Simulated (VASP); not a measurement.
# ZrTi2 (P6/mmm) in VASP: a series of runs, part 2 of 2

VASP 6.6.1. The steps go on from the part before.

### 3 Single point, r2SCAN

POSCAR reads:

```
ZrTi2
1.0
    4.7244142807      0.0000000000      0.0000000000
   -2.3622071403      4.0914627851      0.0000000000
    0.0000000000      0.0000000000      3.0034453200
Zr Ti
1 2
Direct
    0.0000000000      0.0000000000      0.0000000000
    0.6666666667      0.3333333333      0.5000000000
    0.3333333333      0.6666666667      0.5000000000
```

INCAR.step1 reads:

```
SYSTEM = ZrTi2
PREC     = Accurate       ! precision mode
ENCUT    = 520            ! plane-wave cutoff, eV
ISMEAR   = 0              ! smearing method
SIGMA    = 0.1            ! smearing width, eV
LREAL    = .False.        ! projectors in reciprocal space
LASPH    = .True.         ! aspherical terms in the spheres
NELM     = 100            ! most SCF steps
NBANDS   = 25             ! bands
GGA      = PE             ! functional
ALGO     = Normal         ! electronic algorithm
EDIFF    = 1E-4           ! SCF threshold, eV
LWAVE    = .True.         ! write WAVECAR
LCHARG   = .False.        ! write CHGCAR
```

INCAR.step2 reads:

```
SYSTEM = ZrTi2
PREC     = Accurate       ! precision mode
ENCUT    = 520            ! plane-wave cutoff, eV
EDIFF    = 1E-6           ! SCF threshold, eV
ISMEAR   = 0              ! smearing method
SIGMA    = 0.1            ! smearing width, eV
LREAL    = .False.        ! projectors in reciprocal space
LASPH    = .True.         ! aspherical terms in the spheres
NELM     = 100            ! most SCF steps
ALGO     = Normal         ! electronic algorithm
ISIF     = 2              ! what is computed and relaxed
LWAVE    = .False.        ! write WAVECAR
LCHARG   = .True.         ! write CHGCAR
METAGGA  = R2SCAN         ! meta-GGA
LMIXTAU  = .True.       
LELF     = .True.         ! ELF
LVHAR    = .True.       
NBANDS   = 25             ! bands
ISTART   = 1
```

KPOINTS reads:

```
Automatic mesh
0
Gamma
  3 3 2
  0 0 0
```

Potentials or basis: VASP PAW PBE potentials, release 64 (Zr_sv, Ti_sv).

Started as:

```console
> cat potpaw_PBE.64/Zr_sv/POTCAR potpaw_PBE.64/Ti_sv/POTCAR > POTCAR
> cp INCAR.step1 INCAR
> mpirun -np 1 vasp_std > vasp.out
> cp INCAR.step2 INCAR
> mpirun -np 1 vasp_std > vasp.out
```

OUTCAR:

```text
SYSTEM = ZrTi2
   PREC = Accurate
   ENCUT = 520
   EDIFF = 1E-6
   ISMEAR = 0
   LREAL = .False.
   LASPH = .True.
   NELM = 100
   ISIF = 2
   METAGGA = R2SCAN
   ISTART = 1

 ion  position               nearest neighbor table
   1  0.000  0.000  0.000-   2 3.11   3 3.11   2 3.11   3 3.11   3 3.11   3 3.11   2 3.11   2 3.11
                             2 3.11   2 3.11   3 3.11   3 3.11
   2  0.667  0.333  0.500-   3 2.73   3 2.73   3 2.73   1 3.11   1 3.11   1 3.11   1 3.11   1 3.11
                             1 3.11
   3  0.333  0.667  0.500-   2 2.73   2 2.73   2 2.73   1 3.11   1 3.11   1 3.11   1 3.11   1 3.11
                             1 3.11

  LATTYP: Found a hexagonal cell.
 ALAT       =     4.7244142807
 C/A-ratio  =     0.6357286092

  Lattice vectors:

 A1 = (   4.7244142807,   0.0000000000,   0.0000000000)
 A2 = (  -2.3622071403,   4.0914627851,   0.0000000000)
 A3 = (   0.0000000000,   0.0000000000,   3.0034453200)

Analysis of symmetry for initial positions (statically):
=====================================================================
 Subroutine PRICEL returns:
 Original cell was already a primitive cell.

[... 151 lines left out ...]
  energy without entropy =      -49.03559058  energy(sigma->0) =      -49.04719169

 E-fermi :   8.8284     XC(G=0): -12.2043

 val. band max:        8.8162371765   @ k =   0.3333   0.0000   0.0000
 cond. band min:       9.0951968256   @ k =   0.3333   0.3333   0.0000
 fundamental gap:      0.2789596492
 Fermi energy:         8.8283925557

 k-point     1 :       0.0000    0.0000    0.0000
  band No.  band energies     occupation
      1     -50.3891      2.00000
      2     -50.2569      2.00000
      3     -41.6896      2.00000
      4     -25.8031      2.00000
      5     -25.8031      2.00000
      6     -25.4137      2.00000
[... 157 lines left out ...]
     24      11.3950      0.00000
     25      12.2460      0.00000

------------------------ aborting loop because EDIFF is reached ----------------------------------------

  FORCE on cell =-STRESS in cart. coord.  units (eV):
  Direction    XX          YY          ZZ          XY          YZ          ZX
  --------------------------------------------------------------------------------------
  -------------------------------------------------------------------------------------
  Total        1.4381744      1.4381744     -7.9890143      0.0000000      0.0000000     -0.0000000
  in kB       39.6895179     39.6895179   -220.4740461      0.0000000      0.0000000     -0.0000000
  external PRESSURE =     -47.0316701 kB  Pullay stress =       0.0000000 kB

 VOLUME and BASIS-vectors are now :
 -----------------------------------------------------------------------------
  energy-cutoff  :      520.00
  volume of cell :       58.06
      direct lattice vectors                 reciprocal lattice vectors
     4.724414281  0.000000000  0.000000000     0.211666450  0.122205682  0.000000000
    -2.362207140  4.091462785  0.000000000     0.000000000  0.244411364  0.000000000
     0.000000000  0.000000000  3.003445320     0.000000000  0.000000000  0.332950959

 POSITION                                       TOTAL-FORCE (eV/Angst)
 -----------------------------------------------------------------------------------
      0.00000      0.00000      0.00000         0.000000      0.000000     -0.000000
      2.36221      1.36382      1.50172        -0.000000      0.000000     -0.000000
     -0.00000      2.72764      1.50172         0.000000     -0.000000      0.000000
 -----------------------------------------------------------------------------------
    total drift:                                0.000000      0.000000     -0.000000

  FREE ENERGIE OF THE ION-ELECTRON SYSTEM (eV)
  ---------------------------------------------------
  free  energy   TOTEN  =       -49.0587927948 eV

  energy  without entropy=      -49.0355905771  energy(sigma->0) =      -49.04719169
```

OSZICAR.step1:

```text
N       E                     dE             d eps       ncg     rms          rms(c)
DAV:   1     0.454739323108E+03    0.45474E+03   -0.19027E+04   300   0.170E+03
DAV:   2     0.222934663958E+02   -0.43245E+03   -0.42547E+03   310   0.499E+02
DAV:   3    -0.233684345211E+02   -0.45662E+02   -0.44040E+02   531   0.138E+02
DAV:   4    -0.269926359392E+02   -0.36242E+01   -0.36067E+01   407   0.359E+01
DAV:   5    -0.271897300955E+02   -0.19709E+00   -0.19676E+00   464   0.699E+00    0.182E+01
DAV:   6    -0.263520050121E+02    0.83773E+00   -0.31386E+01   395   0.333E+01    0.849E+00
DAV:   7    -0.247134959038E+02    0.16385E+01   -0.74968E+00   403   0.163E+01    0.470E+00
DAV:   8    -0.246367584720E+02    0.76737E-01   -0.83944E-01   466   0.648E+00    0.146E+00
DAV:   9    -0.246491341733E+02   -0.12376E-01   -0.63441E-02   399   0.170E+00    0.795E-01
DAV:  10    -0.246542015035E+02   -0.50673E-02   -0.29357E-02   389   0.111E+00    0.246E-01
DAV:  11    -0.246533105001E+02    0.89100E-03   -0.57105E-03   487   0.330E-01    0.888E-02
DAV:  12    -0.246533311754E+02   -0.20675E-04   -0.59956E-04   398   0.139E-01
   1 F= -.24653331E+02 E0= -.24642359E+02  d E =-.219451E-01
```

Run time: 40 s. Hardware: 1 thread of Intel Xeon Platinum 8375C at 2.90GHz (Ice Lake), shared host; peak memory 0.17 GiB.

Results:

```
Free energy            : -49.0588 eV
Pressure               : -4.7 GPa
Band gap on the k mesh : zero (bands 18 and 19 overlap by 0.14 eV)
```

Caveat: the k points lie up to 1.05 Å⁻¹ apart, too coarse for converged energies, forces and pressures; the PAW data sets were made with another functional, which shifts forces and pressure a little.

### 4 Single point, r2SCAN

POSCAR is that of step 3.

INCAR.step1 reads:

```
PREC = Accurate ; ENCUT = 520
ISMEAR = 0 ; SIGMA = 0.1
LREAL = False ; LASPH = True
NELM = 60 ; NBANDS = 25
GGA = PE ; ALGO = Normal
EDIFF = 1E-4 ; LWAVE = True
LCHARG = False
```

INCAR.step2 reads:

```
PREC = Accurate ; ENCUT = 520
EDIFF = 1E-6 ; ISMEAR = 0
SIGMA = 0.1 ; LREAL = False
LASPH = True ; NELM = 60
ALGO = Normal ; ISIF = 2
LWAVE = False ; LCHARG = False
METAGGA = R2SCAN ; LMIXTAU = True
NBANDS = 25 ; ISTART = 1
```

KPOINTS reads:

```
regular mesh
0
Gamma
  3 3 4
```

Potentials or basis: VASP PAW PBE potentials, release 64 (Zr_sv, Ti_sv).

Started as:

```console
> cat potpaw_PBE.64/Zr_sv/POTCAR potpaw_PBE.64/Ti_sv/POTCAR > POTCAR
> cp INCAR.step1 INCAR
> mpirun -np 1 vasp_std > vasp.out
> cp INCAR.step2 INCAR
> mpirun -np 1 vasp_std > vasp.out
```

OUTCAR:

```text
PREC = Accurate
   ENCUT = 520
   EDIFF = 1E-6
   ISMEAR = 0
   LREAL = False
   LASPH = True
   NELM = 60
   ISIF = 2
   METAGGA = R2SCAN
   ISTART = 1

 ion  position               nearest neighbor table
   1  0.000  0.000  0.000-   2 3.11   3 3.11   2 3.11   3 3.11   3 3.11   3 3.11   2 3.11   2 3.11
                             2 3.11   2 3.11   3 3.11   3 3.11
   2  0.667  0.333  0.500-   3 2.73   3 2.73   3 2.73   1 3.11   1 3.11   1 3.11   1 3.11   1 3.11
                             1 3.11
[... 436 lines left out ...]
  Direction    XX          YY          ZZ          XY          YZ          ZX
  --------------------------------------------------------------------------------------
  -------------------------------------------------------------------------------------
  Total       -0.3670802     -0.3670802     -0.0216024     -0.0000000      0.0000000      0.0000000
  in kB      -10.1303683    -10.1303683     -0.5961634     -0.0000000      0.0000000      0.0000000
  external PRESSURE =      -6.9523000 kB  Pullay stress =       0.0000000 kB

 VOLUME and BASIS-vectors are now :
 -----------------------------------------------------------------------------
  energy-cutoff  :      520.00
  volume of cell :       58.06
      direct lattice vectors                 reciprocal lattice vectors
     4.724414281  0.000000000  0.000000000     0.211666450  0.122205682  0.000000000
    -2.362207140  4.091462785  0.000000000     0.000000000  0.244411364  0.000000000
     0.000000000  0.000000000  3.003445320     0.000000000  0.000000000  0.332950959

 POSITION                                       TOTAL-FORCE (eV/Angst)
 -----------------------------------------------------------------------------------
      0.00000      0.00000      0.00000        -0.000000      0.000000      0.000000
      2.36221      1.36382      1.50172        -0.000000     -0.000000      0.000000
     -0.00000      2.72764      1.50172         0.000000      0.000000     -0.000000
 -----------------------------------------------------------------------------------
    total drift:                                0.000000      0.000000     -0.000000

  FREE ENERGIE OF THE ION-ELECTRON SYSTEM (eV)
  ---------------------------------------------------
  free  energy   TOTEN  =       -48.6763562414 eV

  energy  without entropy=      -48.6583067166  energy(sigma->0) =      -48.66733148
```

OUTCAR.step1:

```text
PREC = Accurate
   ENCUT = 520
   ISMEAR = 0
   LREAL = False
   LASPH = True
[... 463 lines left out ...]
      0.00000      0.00000      0.00000        -0.000000      0.000000     -0.000000
      2.36221      1.36382      1.50172         0.000000      0.000000     -0.000000
     -0.00000      2.72764      1.50172        -0.000000      0.000000      0.000000
 -----------------------------------------------------------------------------------
    total drift:                                0.000000      0.000000     -0.000000

  FREE ENERGIE OF THE ION-ELECTRON SYSTEM (eV)
  ---------------------------------------------------
  free  energy   TOTEN  =       -24.2130657679 eV

  energy  without entropy=      -24.1921306474  energy(sigma->0) =      -24.20259821
```

It took 45 s on 1 thread of Intel Xeon Platinum 8375C at 2.90GHz (Ice Lake), shared host; peak memory 0.18 GiB.

What came out:

```
Free energy            : -48.6764 eV
Pressure               : -0.7 GPa
Band gap on the k mesh : zero (bands 18 and 19 overlap by 0.17 eV)
```

Stress tensor (GPa, compression positive):
```
-1.01  0.00  0.00
 0.00 -1.01  0.00
 0.00  0.00 -0.06
```

Caveat: the k points lie up to 0.52 Å⁻¹ apart; the PAW data sets were made with another functional, which shifts forces and pressure a little.

### 5 Overview

```tsv
k mesh	gap on the mesh (eV)	pressure (GPa)
3 × 3 × 1	none	13.4
3 × 3 × 2	none	-4.7
3 × 3 × 4	none	-0.7
```

Alike in all rows: task single point; level r2SCAN; potentials or basis VASP PAW PBE potentials, release 64 (Zr_sv, Ti_sv); no spin polarisation; cell as given; cutoff (eV) 520; smearing gaussian 0.1 eV.

Caveats: all runs use coarse meshes; the PAW data sets were made with another functional, which shifts forces and pressure a little.

Total energies depend on the potentials used, so only differences within one code and one set of settings carry meaning.

The gap in the log of VASP goes by the Fermi energy; the results here count the filled bands.